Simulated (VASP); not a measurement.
# CaPb (P4/mmm) in VASP: a series of runs, part 2 of 2

VASP 6.6.1. The steps go on from the part before.

## 4. Single point, PBEsol (30.84 Å³/atom)

This run uses another cell than the first one, of 30.84 Å³/atom.

The input, INCAR:

```
SYSTEM = CaPb
  PREC = Accurate
  ENCUT = 520
  EDIFF = 1E-6
  ISMEAR = 0
  SIGMA = 0.15
  LREAL = .False.
  LASPH = .True.
  NELM = 60
  ALGO = Fast
  ISIF = 2
  LWAVE = .False.
  LCHARG = .False.
  GGA = PS
  NBANDS = 19
```

The input, KPOINTS:

```
Automatic mesh
0
Gamma
  14 14 12
  0 0 0
```

The input, POSCAR:

```
CaPb
1.0
    3.6841907926      0.0000000000      0.0000000000
    0.0000000000      3.6841907926      0.0000000000
    0.0000000000      0.0000000000      4.5440809236
Ca Pb
1 1
Direct
    0.0000000000      0.0000000000      0.0000000000
    0.5000000000      0.5000000000      0.5000000000
```

Potentials or basis: VASP PAW PBE potentials, release 64 (Ca_sv, Pb_d).

On the command line:

```sh
$ cat potpaw_PBE.64/Ca_sv/POTCAR potpaw_PBE.64/Pb_d/POTCAR > POTCAR
$ mpirun -np 1 vasp_std > vasp.out
```

OUTCAR:

```text
SYSTEM = CaPb
   PREC = Accurate
   ENCUT = 520
   EDIFF = 1E-6
   ISMEAR = 0
   LREAL = .False.
   LASPH = .True.
   NELM = 60
   ISIF = 2
   GGA = PS

 ion  position               nearest neighbor table
   1  0.000  0.000  0.000-   2 3.46   2 3.46   2 3.46   2 3.46   2 3.46   2 3.46   2 3.46   2 3.46

   2  0.500  0.500  0.500-   1 3.46   1 3.46   1 3.46   1 3.46   1 3.46   1 3.46   1 3.46   1 3.46

  LATTYP: Found a simple tetragonal cell.
 ALAT       =     3.6841907926
 C/A-ratio  =     1.2334000000

  Lattice vectors:

 A1 = (   3.6841907926,   0.0000000000,   0.0000000000)
 A2 = (   0.0000000000,   3.6841907926,   0.0000000000)
 A3 = (   0.0000000000,   0.0000000000,   4.5440809236)

Analysis of symmetry for initial positions (statically):
=====================================================================
 Subroutine PRICEL returns:
 Original cell was already a primitive cell.

 Routine SETGRP: Setting up the symmetry group for a
 simple tetragonal supercell.

 Subroutine GETGRP returns: Found 16 space group operations
 (whereof 16 operations were pure point group operations)
 out of a pool of 16 trial point group operations.

The static configuration has the point symmetry D_4h.

Analysis of symmetry for dynamics (positions and initial velocities):
=====================================================================
 Subroutine PRICEL returns:
 Original cell was already a primitive cell.

 Routine SETGRP: Setting up the symmetry group for a
 simple tetragonal supercell.

 Subroutine GETGRP returns: Found 16 space group operations
 (whereof 16 operations were pure point group operations)
 out of a pool of 16 trial point group operations.

The dynamic configuration has the point symmetry D_4h.

 Subroutine INISYM returns: Found 16 space group operations
 (whereof 16 operations are pure point group operations),
 and found     1 'primitive' translations

----------------------------------------------------------------------------------------
[... 112 lines left out ...]
     AMIX     =   0.40;   BMIX     =  1.00
     AMIX_MAG =   1.60;   BMIX_MAG =  1.00
  volume/ion in A,a.u.               =      30.84       208.11
  Fermi-wavevector in a.u.,A,eV,Ry     =   1.195185  2.258572 19.435477  1.428467
  Thomas-Fermi vector in A             =   2.331157
   LORBIT       =      0    0 simple, 1 ext, 2 COOP (PROOUT), +10 PAW based schemes
   GGA     = PS    functional components
   LHFCALC =     F    Hartree Fock is set to
   AEXX    =    0.0000 exact exchange contribution
   IVDW    =     0    specifies the selected vdW correction
   LEPSILON=     F    determine dielectric tensor
   LRPA    =     F    only Hartree local field effects (RPA)
 non-spin polarized calculation
 RMM-DIIS sequential band-by-band and
 Gauss-broadening in eV      SIGMA  =   0.15
  energy-cutoff  :      520.00
  volume of cell :       61.68
 maximum number of plane-waves:      1696
 NGX is ok and might be reduce to    28
   NGX = 13   NGY = 13   NGZ = 17

 number of electron      23.9999999 magnetization

 Free energy of the ion-electron system (eV)
  ---------------------------------------------------
  ext. energy  EPLUGINS =         0.00000000
  ---------------------------------------------------
  free energy    TOTEN  =        -7.23955702 eV

  energy without entropy =       -7.22792611  energy(sigma->0) =       -7.23374156

 E-fermi :   4.8663     XC(G=0):  -9.5297

 val. band max:        4.8610689822   @ k =   0.3571   0.1429   0.0000
 cond. band min:       4.8684071821   @ k =   0.2857   0.2143   0.0000
 fundamental gap:      0.0073381999
 Fermi energy:         4.8662830985

 k-point     1 :       0.0000    0.0000    0.0000
  band No.  band energies     occupation
      1     -36.4438      2.00000
      2     -17.5102      2.00000
      3     -17.4836      2.00000
      4     -17.4836      2.00000
      5     -11.6353      2.00000
      6     -11.5102      2.00000
[... 505 lines left out ...]
      6     -11.5072      2.00000
[... 11 lines left out ...]
     18      10.0630      0.00000
     19      10.9483      0.00000

 [... further k-points ...]

------------------------ aborting loop because EDIFF is reached ----------------------------------------

  FORCE on cell =-STRESS in cart. coord.  units (eV):
  Direction    XX          YY          ZZ          XY          YZ          ZX
  --------------------------------------------------------------------------------------
  -------------------------------------------------------------------------------------
  Total       -0.9619945     -0.9619945     -0.7374092      0.0000000      0.0000000      0.0000000
  in kB      -24.9892296    -24.9892296    -19.1552950      0.0000000      0.0000000      0.0000000
  external PRESSURE =     -23.0445848 kB  Pullay stress =       0.0000000 kB

 VOLUME and BASIS-vectors are now :
 -----------------------------------------------------------------------------
  energy-cutoff  :      520.00
  volume of cell :       61.68
      direct lattice vectors                 reciprocal lattice vectors
     3.684190793  0.000000000  0.000000000     0.271430025  0.000000000  0.000000000
     0.000000000  3.684190793  0.000000000     0.000000000  0.271430025  0.000000000
     0.000000000  0.000000000  4.544080924     0.000000000  0.000000000  0.220066503

 POSITION                                       TOTAL-FORCE (eV/Angst)
 -----------------------------------------------------------------------------------
      0.00000      0.00000      0.00000         0.000000      0.000000      0.000000
      1.84210      1.84210      2.27204         0.000000      0.000000      0.000000
 -----------------------------------------------------------------------------------
    total drift:                                0.000000      0.000000      0.000000

  FREE ENERGIE OF THE ION-ELECTRON SYSTEM (eV)
  ---------------------------------------------------
  free  energy   TOTEN  =        -7.2395570184 eV

  energy  without entropy=       -7.2279261086  energy(sigma->0) =       -7.23374156
```

Wall time 3.1 min (1 thread of Intel Xeon 6975P-C (Granite Rapids), shared host); peak memory 0.41 GiB.

What came out:

| Property | Result |
| --- | --- |
| Free energy | -7.2396 eV |
| Pressure | -2.3 GPa |
| Band gap on the k mesh | zero (bands 12 and 13 overlap by 3.02 eV) |

Stress tensor (GPa, compression positive):
```
-2.50  0.00  0.00
 0.00 -2.50  0.00
 0.00  0.00 -1.92
```

Caveat: the PAW data sets were made with another functional, which shifts forces and pressure a little; spin-orbit coupling is left out, which moves the levels of the heavy elements.

## 5. Single point, PBEsol (31.98 Å³/atom)

This run uses another cell than the first one, of 31.98 Å³/atom.

The input, INCAR:

```
SYSTEM = CaPb
ALGO = Fast ; EDIFF = 1E-6
ENCUT = 520 ; GGA = PS
ISIF = 2 ; ISMEAR = 0
LASPH = .True. ; LCHARG = .False.
LREAL = .False. ; LWAVE = .False.
NBANDS = 19 ; NELM = 100
PREC = Accurate ; SIGMA = 0.15
```

The input, KPOINTS:

```
k-points
0
Gamma
  14 14 12
  0 0 0
```

The input, POSCAR:

```
CaPb
1.0
    3.6960513255      0.0000000000      0.0000000000
    0.0000000000      3.6960513255      0.0000000000
    0.0000000000      0.0000000000      4.6821578191
Ca Pb
1 1
Direct
    0.0000000000      0.0000000000      0.0000000000
    0.5000000000      0.5000000000      0.5000000000
```

On the command line:

```sh
$ cat potpaw_PBE.64/Ca_sv/POTCAR potpaw_PBE.64/Pb_d/POTCAR > POTCAR
$ mpirun -np 1 vasp_std > vasp.out
```

It took 2.9 min on 1 thread of Intel Xeon 6975P-C (Granite Rapids), shared host; peak memory 0.42 GiB.

The run converged. Its results:

| Property | Result |
| --- | --- |
| Free energy | -7.2014 eV |
| Pressure | -3.4 GPa |
| Band gap on the k mesh | zero (bands 12 and 13 overlap by 2.89 eV) |

Stress tensor (GPa, compression positive):
```
-3.27  0.00  0.00
 0.00 -3.27  0.00
 0.00  0.00 -3.53
```

Levels at points of the mesh, in eV from the Fermi level:
| k point | band 9 | band 10 | band 11 | band 12 | band 13 | band 14 | band 15 | band 16 |
| --- | --- | --- | --- | --- | --- | --- | --- | --- |
| (0.00, 0.00, 0.00) | -16.32 | -9.52 | -0.38 | 0.15 | 1.30 | 3.04 | 3.04 | 3.29 |
| (0.50, 0.00, 0.00) | -16.26 | -8.06 | -3.52 | -0.34 | 1.54 | 2.29 | 3.39 | 3.81 |
| (0.50, 0.50, 0.00) | -16.24 | -6.97 | -1.59 | -1.59 | 1.18 | 2.06 | 2.23 | 2.23 |
| (0.00, 0.00, 0.50) | -16.32 | -9.00 | -3.85 | 1.40 | 1.93 | 1.93 | 2.95 | 4.24 |
| (0.50, 0.00, 0.50) | -16.25 | -7.92 | -2.50 | -1.68 | 0.25 | 3.14 | 3.44 | 3.52 |
| (0.50, 0.50, 0.50) | -16.24 | -6.57 | -1.82 | -1.82 | -1.41 | 3.14 | 3.14 | 3.19 |

Caveat: the cell stands under tension; the PAW data sets were made with another functional, which shifts forces and pressure a little; spin-orbit coupling is left out, which moves the levels of the heavy elements.

## 6. Single point, PBEsol (31.98 Å³/atom)

This run uses another cell than the first one, of 31.98 Å³/atom.

The input, INCAR:

```
ALGO = Fast
EDIFF = 1E-6
ENCUT = 520
GGA = PS
ISIF = 2
ISMEAR = 0
LASPH = True
LCHARG = False
LREAL = False
LWAVE = False
NBANDS = 19
NELM = 60
PREC = Accurate
SIGMA = 0.15
```

The input, KPOINTS:

```
k-points
0
Gamma
  14 14 12
```

The input, POSCAR:

```
CaPb
1.0
    3.7624586016      0.0000000000      0.0000000000
    0.0000000000      3.7624586016      0.0000000000
    0.0000000000      0.0000000000      4.5183365346
Ca Pb
1 1
Direct
    0.0000000000      0.0000000000      0.0000000000
    0.5000000000      0.5000000000      0.5000000000
```

Potentials or basis: VASP PAW PBE potentials, release 64 (Ca_sv, Pb_d).

On the command line:

```sh
$ cat potpaw_PBE.64/Ca_sv/POTCAR potpaw_PBE.64/Pb_d/POTCAR > POTCAR
$ mpirun -np 1 vasp_std > vasp.out
```

OUTCAR:

```text
EDIFF = 1E-6
   ENCUT = 520
   GGA = PS
   ISIF = 2
   ISMEAR = 0
   LASPH = True
   LREAL = False
   NELM = 60
   PREC = Accurate

 ion  position               nearest neighbor table
   1  0.000  0.000  0.000-   2 3.49   2 3.49   2 3.49   2 3.49   2 3.49   2 3.49   2 3.49   2 3.49

   2  0.500  0.500  0.500-   1 3.49   1 3.49   1 3.49   1 3.49   1 3.49   1 3.49   1 3.49   1 3.49

  LATTYP: Found a simple tetragonal cell.
 ALAT       =     3.7624586016
 C/A-ratio  =     1.2009000000

  Lattice vectors:

 A1 = (   3.7624586016,   0.0000000000,   0.0000000000)
 A2 = (   0.0000000000,   3.7624586016,   0.0000000000)
 A3 = (   0.0000000000,   0.0000000000,   4.5183365346)

Analysis of symmetry for initial positions (statically):
=====================================================================
 Subroutine PRICEL returns:
 Original cell was already a primitive cell.

 Routine SETGRP: Setting up the symmetry group for a
 simple tetragonal supercell.

 Subroutine GETGRP returns: Found 16 space group operations
 (whereof 16 operations were pure point group operations)
 out of a pool of 16 trial point group operations.

The static configuration has the point symmetry D_4h.
[... 160 lines left out ...]

  energy without entropy =       -7.18613411  energy(sigma->0) =       -7.19189579

 E-fermi :   4.6249     XC(G=0):  -9.3769

 val. band max:        4.6202326862   @ k =   0.2143   0.0714   0.0000
 cond. band min:       4.6294826508   @ k =   0.3571   0.2143   0.0833
 fundamental gap:      0.0092499645
 Fermi energy:         4.6249197091

 k-point     1 :       0.0000    0.0000    0.0000
  band No.  band energies     occupation
      1     -36.8009      2.00000
      2     -17.8622      2.00000
      3     -17.8433      2.00000
      4     -17.8433      2.00000
      5     -11.8845      2.00000
      6     -11.7828      2.00000
[... 505 lines left out ...]
      6     -11.7828      2.00000
[... 11 lines left out ...]
     18       9.6414      0.00000
     19      10.5433      0.00000

 [... further k-points ...]

------------------------ aborting loop because EDIFF is reached ----------------------------------------

  FORCE on cell =-STRESS in cart. coord.  units (eV):
  Direction    XX          YY          ZZ          XY          YZ          ZX
  --------------------------------------------------------------------------------------
  -------------------------------------------------------------------------------------
  Total       -1.3208970     -1.3208970     -1.1315006      0.0000000      0.0000000      0.0000000
  in kB      -33.0870079    -33.0870079    -28.3428385      0.0000000      0.0000000      0.0000000
  external PRESSURE =     -31.5056181 kB  Pullay stress =       0.0000000 kB

 VOLUME and BASIS-vectors are now :
 -----------------------------------------------------------------------------
  energy-cutoff  :      520.00
  volume of cell :       63.96
      direct lattice vectors                 reciprocal lattice vectors
     3.762458602  0.000000000  0.000000000     0.265783655  0.000000000  0.000000000
     0.000000000  3.762458602  0.000000000     0.000000000  0.265783655  0.000000000
     0.000000000  0.000000000  4.518336535     0.000000000  0.000000000  0.221320389

 POSITION                                       TOTAL-FORCE (eV/Angst)
 -----------------------------------------------------------------------------------
      0.00000      0.00000      0.00000         0.000000      0.000000      0.000000
      1.88123      1.88123      2.25917         0.000000      0.000000      0.000000
 -----------------------------------------------------------------------------------
    total drift:                                0.000000      0.000000      0.000000

  FREE ENERGIE OF THE ION-ELECTRON SYSTEM (eV)
  ---------------------------------------------------
  free  energy   TOTEN  =        -7.1976574720 eV

  energy  without entropy=       -7.1861341106  energy(sigma->0) =       -7.19189579
```

stdout:

```text
POSCAR found type information on POSCAR CaPb
 POSCAR found :  2 types and       2 ions
 scaLAPACK will be used
 -----------------------------------------------------------------------------
|                                                                             |
|                                                                             |
|     You enforced a specific xc type in the INCAR file but a different       |
|     I HOPE YOU KNOW WHAT YOU ARE DOING!                                     |
|                                                                             |
 -----------------------------------------------------------------------------

 LDA part: xc-table for (Slater+PW92), standard interpolation
 POSCAR, INCAR and KPOINTS ok, starting setup
 FFT: planning ... GRIDC
 FFT: planning ... GRID_SOFT
 FFT: planning ... GRID
 WAVECAR not read
 entering main loop
WARNING in EDDRMM: call to ZHEGV failed, returncode =   8  4     15
WARNING in EDDRMM: call to ZHEGV failed, returncode =   6  3     11
WARNING in EDDRMM: call to ZHEGV failed, returncode =   6  3     13
WARNING in EDDRMM: call to ZHEGV failed, returncode =   8  4      8
WARNING in EDDRMM: call to ZHEGV failed, returncode =   6  3     13
```

Wall time 2.9 min (1 thread of Intel Xeon 6975P-C (Granite Rapids), shared host); peak memory 0.41 GiB.

What came out:

```
Free energy            : -7.1977 eV
Pressure               : -3.2 GPa
Band gap on the k mesh : zero (bands 12 and 13 overlap by 2.98 eV)
```

Caveat: the cell stands under tension; the PAW data sets were made with another functional, which shifts forces and pressure a little; spin-orbit coupling is left out, which moves the levels of the heavy elements.

## 7. The runs side by side

```csv
cell,further INCAR settings,gap on the mesh (eV),pressure (GPa)
"a = 3.465, b = 3.465, c = 4.756 Å, 2 atoms",ALGO = Fast; EDIFF = 1e-07; NBANDS = 19,none,-0.1
"a = 3.619, b = 3.619, c = 4.709 Å, 2 atoms",ALGO = Fast; EDIFF = 1e-06; NBANDS = 19,none,-2.5
"a = 3.684, b = 3.684, c = 4.544 Å, 2 atoms",ALGO = Fast; EDIFF = 1e-06; NBANDS = 19,none,-2.3
"a = 3.696, b = 3.696, c = 4.682 Å, 2 atoms",ALGO = Fast; EDIFF = 1e-06; NBANDS = 19,none,-3.4
"a = 3.762, b = 3.762, c = 4.518 Å, 2 atoms",ALGO = Fast; EDIFF = 1e-06; NBANDS = 19,none,-3.2
```

Alike in all rows: task single point; level PBEsol; potentials or basis VASP PAW PBE potentials, release 64 (Ca_sv, Pb_d); no spin polarisation; k mesh 14 × 14 × 12; cutoff (eV) 520; smearing gaussian 0.15 eV.

Caveats: the PAW data sets were made with another functional, which shifts forces and pressure a little; spin-orbit coupling is left out, which moves the levels of the heavy elements; the cell stands under tension (at least some runs).

Absolute energies hang on the potentials; compare differences alone.
